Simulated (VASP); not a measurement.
# YZr (P-6m2) in VASP: notebook, part 2 of 2

VASP 6.6.1. The steps go on from the part before.

### Step 3. Single point, PBEsol

This run uses another cell than the first one, of 25.23 Å³/atom, 1.045 times its volume.

Contents of INCAR:

```
SYSTEM = YZr
ALGO = Normal ; EDIFF = 1E-6
ENCUT = 520 ; GGA = PS
ISIF = 2 ; ISMEAR = 1
LASPH = .True. ; LCHARG = .True.
LELF = .True. ; LREAL = .False.
LVHAR = .True. ; LWAVE = .False.
NBANDS = 18 ; NELM = 80
PREC = Accurate ; SIGMA = 0.05
```

Contents of KPOINTS:

```
k-points
0
Gamma
  10 10 6
  0 0 0
```

Contents of POSCAR:

```
YZr
1.0
    3.3297356537      0.0000000000      0.0000000000
   -1.6648678268      2.8836383367      0.0000000000
    0.0000000000      0.0000000000      5.2544986666
Y Zr
1 1
Direct
    0.6666666667      0.3333333333      0.5000000000
    0.3333333333      0.6666666667      0.0000000000
```

Potentials or basis: VASP PAW PBE potentials, release 64 (Y_sv, Zr_sv).

Command:

```
$ cat potpaw_PBE.64/Y_sv/POTCAR potpaw_PBE.64/Zr_sv/POTCAR > POTCAR
$ mpirun -np 1 vasp_std > vasp.out
```

OUTCAR:

```text
SYSTEM = YZr
   EDIFF = 1E-6
   ENCUT = 520
   GGA = PS
   ISIF = 2
   ISMEAR = 1
   LASPH = .True.
   LREAL = .False.
   NELM = 80
   PREC = Accurate

 ion  position               nearest neighbor table
   1  0.667  0.333  0.500-   2 3.26   2 3.26   2 3.26   2 3.26   2 3.26   2 3.26
   2  0.333  0.667  0.000-   1 3.26   1 3.26   1 3.26   1 3.26   1 3.26   1 3.26

  LATTYP: Found a hexagonal cell.
 ALAT       =     3.3297356537
 C/A-ratio  =     1.5780527985

  Lattice vectors:

 A1 = (   3.3297356537,   0.0000000000,   0.0000000000)
 A2 = (  -1.6648678268,   2.8836383367,   0.0000000000)
 A3 = (   0.0000000000,   0.0000000000,   5.2544986666)

Analysis of symmetry for initial positions (statically):
=====================================================================
 Subroutine PRICEL returns:
 Original cell was already a primitive cell.

 Routine SETGRP: Setting up the symmetry group for a
 hexagonal supercell.

 Subroutine GETGRP returns: Found 12 space group operations
 (whereof 12 operations were pure point group operations)
 out of a pool of 24 trial point group operations.

The static configuration has the point symmetry D_3h.

Analysis of symmetry for dynamics (positions and initial velocities):
[... 159 lines left out ...]

 E-fermi :   6.0381     XC(G=0): -10.7278

 val. band max:        6.0283795063   @ k =   0.3000   0.0000   0.5000
 cond. band min:       6.0565124698   @ k =   0.2000   0.1000   0.3333
 fundamental gap:      0.0281329635
 Fermi energy:         6.0381118671

 k-point     1 :       0.0000    0.0000    0.0000
  band No.  band energies     occupation
      1     -42.5749      2.00000
      2     -35.8836      2.00000
      3     -20.7566      2.00000
      4     -20.3288      2.00000
      5     -20.3288      2.00000
      6     -15.9259      2.00000
[... 481 lines left out ...]
      5     -20.4800      2.00000
      6     -16.3508      2.00000
[... 10 lines left out ...]
     17      11.3625      0.00000
     18      11.4628      0.00000

 [... further k-points ...]

------------------------ aborting loop because EDIFF is reached ----------------------------------------

  FORCE on cell =-STRESS in cart. coord.  units (eV):
  Direction    XX          YY          ZZ          XY          YZ          ZX
  --------------------------------------------------------------------------------------
  -------------------------------------------------------------------------------------
  Total        0.5870870      0.5870881      0.7650833      0.0000000      0.0000000      0.0000000
  in kB       18.6436614     18.6436959     24.2961520      0.0000000      0.0000000      0.0000000
  external PRESSURE =      20.5278364 kB  Pullay stress =       0.0000000 kB

 VOLUME and BASIS-vectors are now :
 -----------------------------------------------------------------------------
  energy-cutoff  :      520.00
  volume of cell :       50.45
      direct lattice vectors                 reciprocal lattice vectors
     3.329735654  0.000000000  0.000000000     0.300324141  0.173392063  0.000000000
    -1.664867827  2.883638337  0.000000000     0.000000000  0.346784126  0.000000000
     0.000000000  0.000000000  5.254498667     0.000000000  0.000000000  0.190313113

 POSITION                                       TOTAL-FORCE (eV/Angst)
 -----------------------------------------------------------------------------------
      1.66487      0.96121      2.62725        -0.000000     -0.000000      0.000000
     -0.00000      1.92243      0.00000         0.000000      0.000000      0.000000
 -----------------------------------------------------------------------------------
    total drift:                                0.000000     -0.000001     -0.000000

  FREE ENERGIE OF THE ION-ELECTRON SYSTEM (eV)
  ---------------------------------------------------
  free  energy   TOTEN  =       -15.6594402480 eV

  energy  without entropy=      -15.6584423084  energy(sigma->0) =      -15.65910760
```

OSZICAR:

```text
N       E                     dE             d eps       ncg     rms          rms(c)
DAV:   1     0.152807422166E+03    0.15281E+03   -0.12057E+04  2016   0.123E+03
DAV:   2    -0.457917310609E+01   -0.15739E+03   -0.15462E+03  2406   0.329E+02
DAV:   3    -0.159393215226E+02   -0.11360E+02   -0.11262E+02  3550   0.589E+01
DAV:   4    -0.162680062273E+02   -0.32868E+00   -0.32795E+00  2458   0.969E+00
DAV:   5    -0.162755145755E+02   -0.75083E-02   -0.75065E-02  2810   0.113E+00    0.324E+01
DAV:   6    -0.157686423653E+02    0.50687E+00   -0.15115E+00  2526   0.671E+00    0.165E+01
DAV:   7    -0.157571203101E+02    0.11522E-01   -0.19209E+00  2588   0.503E+00    0.801E+00
DAV:   8    -0.156644815058E+02    0.92639E-01   -0.80383E-01  2834   0.283E+00    0.176E+00
DAV:   9    -0.156601271446E+02    0.43544E-02   -0.52724E-02  2340   0.167E+00    0.214E-01
DAV:  10    -0.156594717455E+02    0.65540E-03   -0.82407E-03  2998   0.381E-01    0.852E-02
DAV:  11    -0.156594377277E+02    0.34018E-04   -0.53591E-04  2404   0.102E-01    0.319E-02
DAV:  12    -0.156594411093E+02   -0.33815E-05   -0.12361E-05  2486   0.309E-02    0.885E-03
DAV:  13    -0.156594402480E+02    0.86131E-06   -0.33539E-06  1660   0.778E-03
   1 F= -.15659440E+02 E0= -.15659108E+02  d E =-.997940E-03
```

stdout:

```text
POSCAR found type information on POSCAR Y Zr
 POSCAR found :  2 types and       2 ions
 scaLAPACK will be used
 -----------------------------------------------------------------------------
|                                                                             |
|                                                                             |
|     You enforced a specific xc type in the INCAR file but a different       |
|     I HOPE YOU KNOW WHAT YOU ARE DOING!                                     |
|                                                                             |
 -----------------------------------------------------------------------------

 LDA part: xc-table for (Slater+PW92), standard interpolation
 POSCAR, INCAR and KPOINTS ok, starting setup
 FFT: planning ... GRIDC
 FFT: planning ... GRID_SOFT
 FFT: planning ... GRID
 WAVECAR not read
 entering main loop
```

It took 24 s on 1 thread of Intel Xeon 6975P-C (Granite Rapids), shared host; peak memory 0.23 GiB.

Results:

* Free energy: -15.6594 eV
* Pressure: 2.1 GPa

Caveat: the PAW data sets were made with another functional, which shifts forces and pressure a little.

### Step 4. Single point, PBEsol

This run uses another cell than the first one, of 26.32 Å³/atom, 1.091 times its volume.

Contents of INCAR:

```
PREC = Accurate ; ENCUT = 520
EDIFF = 1E-6 ; ISMEAR = 1
SIGMA = 0.05 ; LREAL = F
LASPH = T ; NELM = 100
ALGO = Normal ; ISIF = 2
LWAVE = F ; LCHARG = T
GGA = PS ; LELF = T
LVHAR = T ; NBANDS = 18
```

Contents of KPOINTS:

```
regular mesh
0
Gamma
  10 10 6
```

Contents of POSCAR:

```
YZr
1.0
    3.3773097334      0.0000000000      0.0000000000
   -1.6886548667      2.9248387365      0.0000000000
    0.0000000000      0.0000000000      5.3295730763
Y Zr
1 1
Direct
    0.6666666667      0.3333333333      0.5000000000
    0.3333333333      0.6666666667      0.0000000000
```

Command:

```
$ cat potpaw_PBE.64/Y_sv/POTCAR potpaw_PBE.64/Zr_sv/POTCAR > POTCAR
$ mpirun -np 1 vasp_std > vasp.out
```

Run time: 25 s. Hardware: 1 thread of Intel Xeon 6975P-C (Granite Rapids), shared host; peak memory 0.23 GiB.

It converged, with:

```yaml
Free_energy: -15.6687 eV
Pressure: -0.8 GPa
```

Levels at points of the mesh, in eV from the Fermi level:
| k point | band 8 | band 9 | band 10 | band 11 | band 12 | band 13 | band 14 | band 15 | band 16 | band 17 |
| --- | --- | --- | --- | --- | --- | --- | --- | --- | --- | --- |
| (0.00, 0.00, 0.00) | -21.69 | -5.10 | -2.38 | 1.19 | 1.19 | 1.39 | 1.72 | 2.42 | 2.42 | 2.47 |
| (0.50, 0.00, 0.00) | -21.86 | -2.01 | -1.79 | -1.42 | 0.07 | 1.05 | 1.34 | 2.02 | 4.54 | 5.87 |
| (0.00, 0.00, 0.50) | -21.69 | -3.55 | -3.35 | 0.29 | 1.02 | 1.02 | 1.07 | 1.57 | 1.57 | 4.03 |
| (0.50, 0.00, 0.50) | -21.87 | -2.26 | -2.13 | -0.54 | -0.17 | 1.51 | 2.10 | 2.11 | 3.34 | 4.62 |

Caveat: the PAW data sets were made with another functional, which shifts forces and pressure a little.

### Step 5. Single point, PBEsol

This run uses another cell than the first one, of 27.42 Å³/atom, 1.136 times its volume.

INCAR is that of step 4.

Contents of KPOINTS:

```
Automatic mesh
0
Gamma
  10 10 6
```

Contents of POSCAR:

```
YZr
1.0
    3.4235800000      0.0000000000      0.0000000000
   -1.7117900000      2.9649100000      0.0000000000
    0.0000000000      0.0000000000      5.4025900000
Y Zr
1 1
Direct
    0.6666666667      0.3333333333      0.5000000000
    0.3333333333      0.6666666667      0.0000000000
```

Command:

```
$ cat potpaw_PBE.64/Y_sv/POTCAR potpaw_PBE.64/Zr_sv/POTCAR > POTCAR
$ mpirun -np 1 vasp_std > vasp.out
```

Run time: 26 s. Hardware: 1 thread of Intel Xeon 6975P-C (Granite Rapids), shared host; peak memory 0.23 GiB.

It converged, with:

```yaml
Free_energy: -15.6420 eV
Pressure: -3.2 GPa
```

Stress tensor (GPa, compression positive):
```
-3.05  0.00  0.00
 0.00 -3.05  0.00
 0.00  0.00 -3.37
```

Levels at points of the mesh, in eV from the Fermi level:
| k point | band 9 | band 10 | band 11 | band 12 | band 13 | band 14 | band 15 | band 16 |
| --- | --- | --- | --- | --- | --- | --- | --- | --- |
| (0.00, 0.00, 0.00) | -5.03 | -2.29 | 1.17 | 1.17 | 1.25 | 1.69 | 2.34 | 2.34 |
| (0.50, 0.00, 0.00) | -1.95 | -1.69 | -1.32 | 0.00 | 1.04 | 1.29 | 1.95 | 4.33 |
| (0.00, 0.00, 0.50) | -3.52 | -3.34 | 0.29 | 1.02 | 1.02 | 1.07 | 1.54 | 1.54 |
| (0.50, 0.00, 0.50) | -2.16 | -2.04 | -0.48 | -0.13 | 1.39 | 1.96 | 2.03 | 3.25 |

Caveat: the PAW data sets were made with another functional, which shifts forces and pressure a little.

### Step 6. Single point, PBEsol

This run uses another cell than the first one, of 28.52 Å³/atom, 1.182 times its volume.

Contents of INCAR:

```
SYSTEM = YZr
PREC = Accurate ; ENCUT = 520
EDIFF = 1E-6 ; ISMEAR = 1
SIGMA = 0.05 ; LREAL = .FALSE.
LASPH = .TRUE. ; NELM = 80
ALGO = Normal ; ISIF = 2
LWAVE = .FALSE. ; LCHARG = .FALSE.
GGA = PS ; NBANDS = 18
```

Contents of KPOINTS:

```
Automatic mesh
0
G
  10 10 6
  0 0 0
```

Contents of POSCAR:

```
YZr
1.0
    3.4686322717      0.0000000000      0.0000000000
   -1.7343161359      3.0039264480      0.0000000000
    0.0000000000      0.0000000000      5.4736848635
Y Zr
1 1
Direct
    0.6666666667      0.3333333333      0.5000000000
    0.3333333333      0.6666666667      0.0000000000
```

Potentials or basis: VASP PAW PBE potentials, release 64 (Y_sv, Zr_sv).

Command:

```
$ cat potpaw_PBE.64/Y_sv/POTCAR potpaw_PBE.64/Zr_sv/POTCAR > POTCAR
$ mpirun -np 1 vasp_std > vasp.out
```

Run time: 32 s. Hardware: 1 thread of Intel Xeon 6975P-C (Granite Rapids), shared host; peak memory 0.22 GiB.

It converged, with:

* Free energy: -15.5851 eV
* Pressure: -5.2 GPa

Stress tensor (GPa, compression positive):
```
-5.01  0.00  0.00
 0.00 -5.01  0.00
 0.00  0.00 -5.54
```

Levels at points of the mesh, in eV from the Fermi level:
```tsv
k point	band 9	band 10	band 11	band 12	band 13	band 14	band 15	band 16
(0.00, 0.00, 0.00)	-4.96	-2.21	1.12	1.15	1.15	1.65	2.26	2.26
(0.50, 0.00, 0.00)	-1.91	-1.59	-1.24	-0.07	1.03	1.23	1.88	4.14
(0.00, 0.00, 0.50)	-3.48	-3.33	0.28	1.00	1.00	1.06	1.51	1.51
(0.50, 0.00, 0.50)	-2.07	-1.96	-0.43	-0.10	1.29	1.82	1.95	3.16
```

Caveat: the PAW data sets were made with another functional, which shifts forces and pressure a little.

### Step 7. Overview

```csv
cell,gap on the mesh (eV),pressure (GPa)
"a = 3.281, b = 3.281, c = 5.177 Å, angles 90.0, 90.0, 120.0°, 2 atoms",none,5.3
"a = 3.330, b = 3.330, c = 5.254 Å, angles 90.0, 90.0, 120.0°, 2 atoms",none,2.1
"a = 3.377, b = 3.377, c = 5.330 Å, angles 90.0, 90.0, 120.0°, 2 atoms",none,-0.8
"a = 3.424, b = 3.424, c = 5.403 Å, angles 90.0, 90.0, 120.0°, 2 atoms",none,-3.2
"a = 3.469, b = 3.469, c = 5.474 Å, angles 90.0, 90.0, 120.0°, 2 atoms",none,-5.2
```

Alike in all rows: task single point; level PBEsol; potentials or basis VASP PAW PBE potentials, release 64 (Y_sv, Zr_sv); no spin polarisation; k mesh 10 × 10 × 6; cutoff (eV) 520; smearing methfessel-paxton 0.05 eV.

Caveats: the PAW data sets were made with another functional, which shifts forces and pressure a little.

Absolute energies hang on the potentials; compare differences alone.
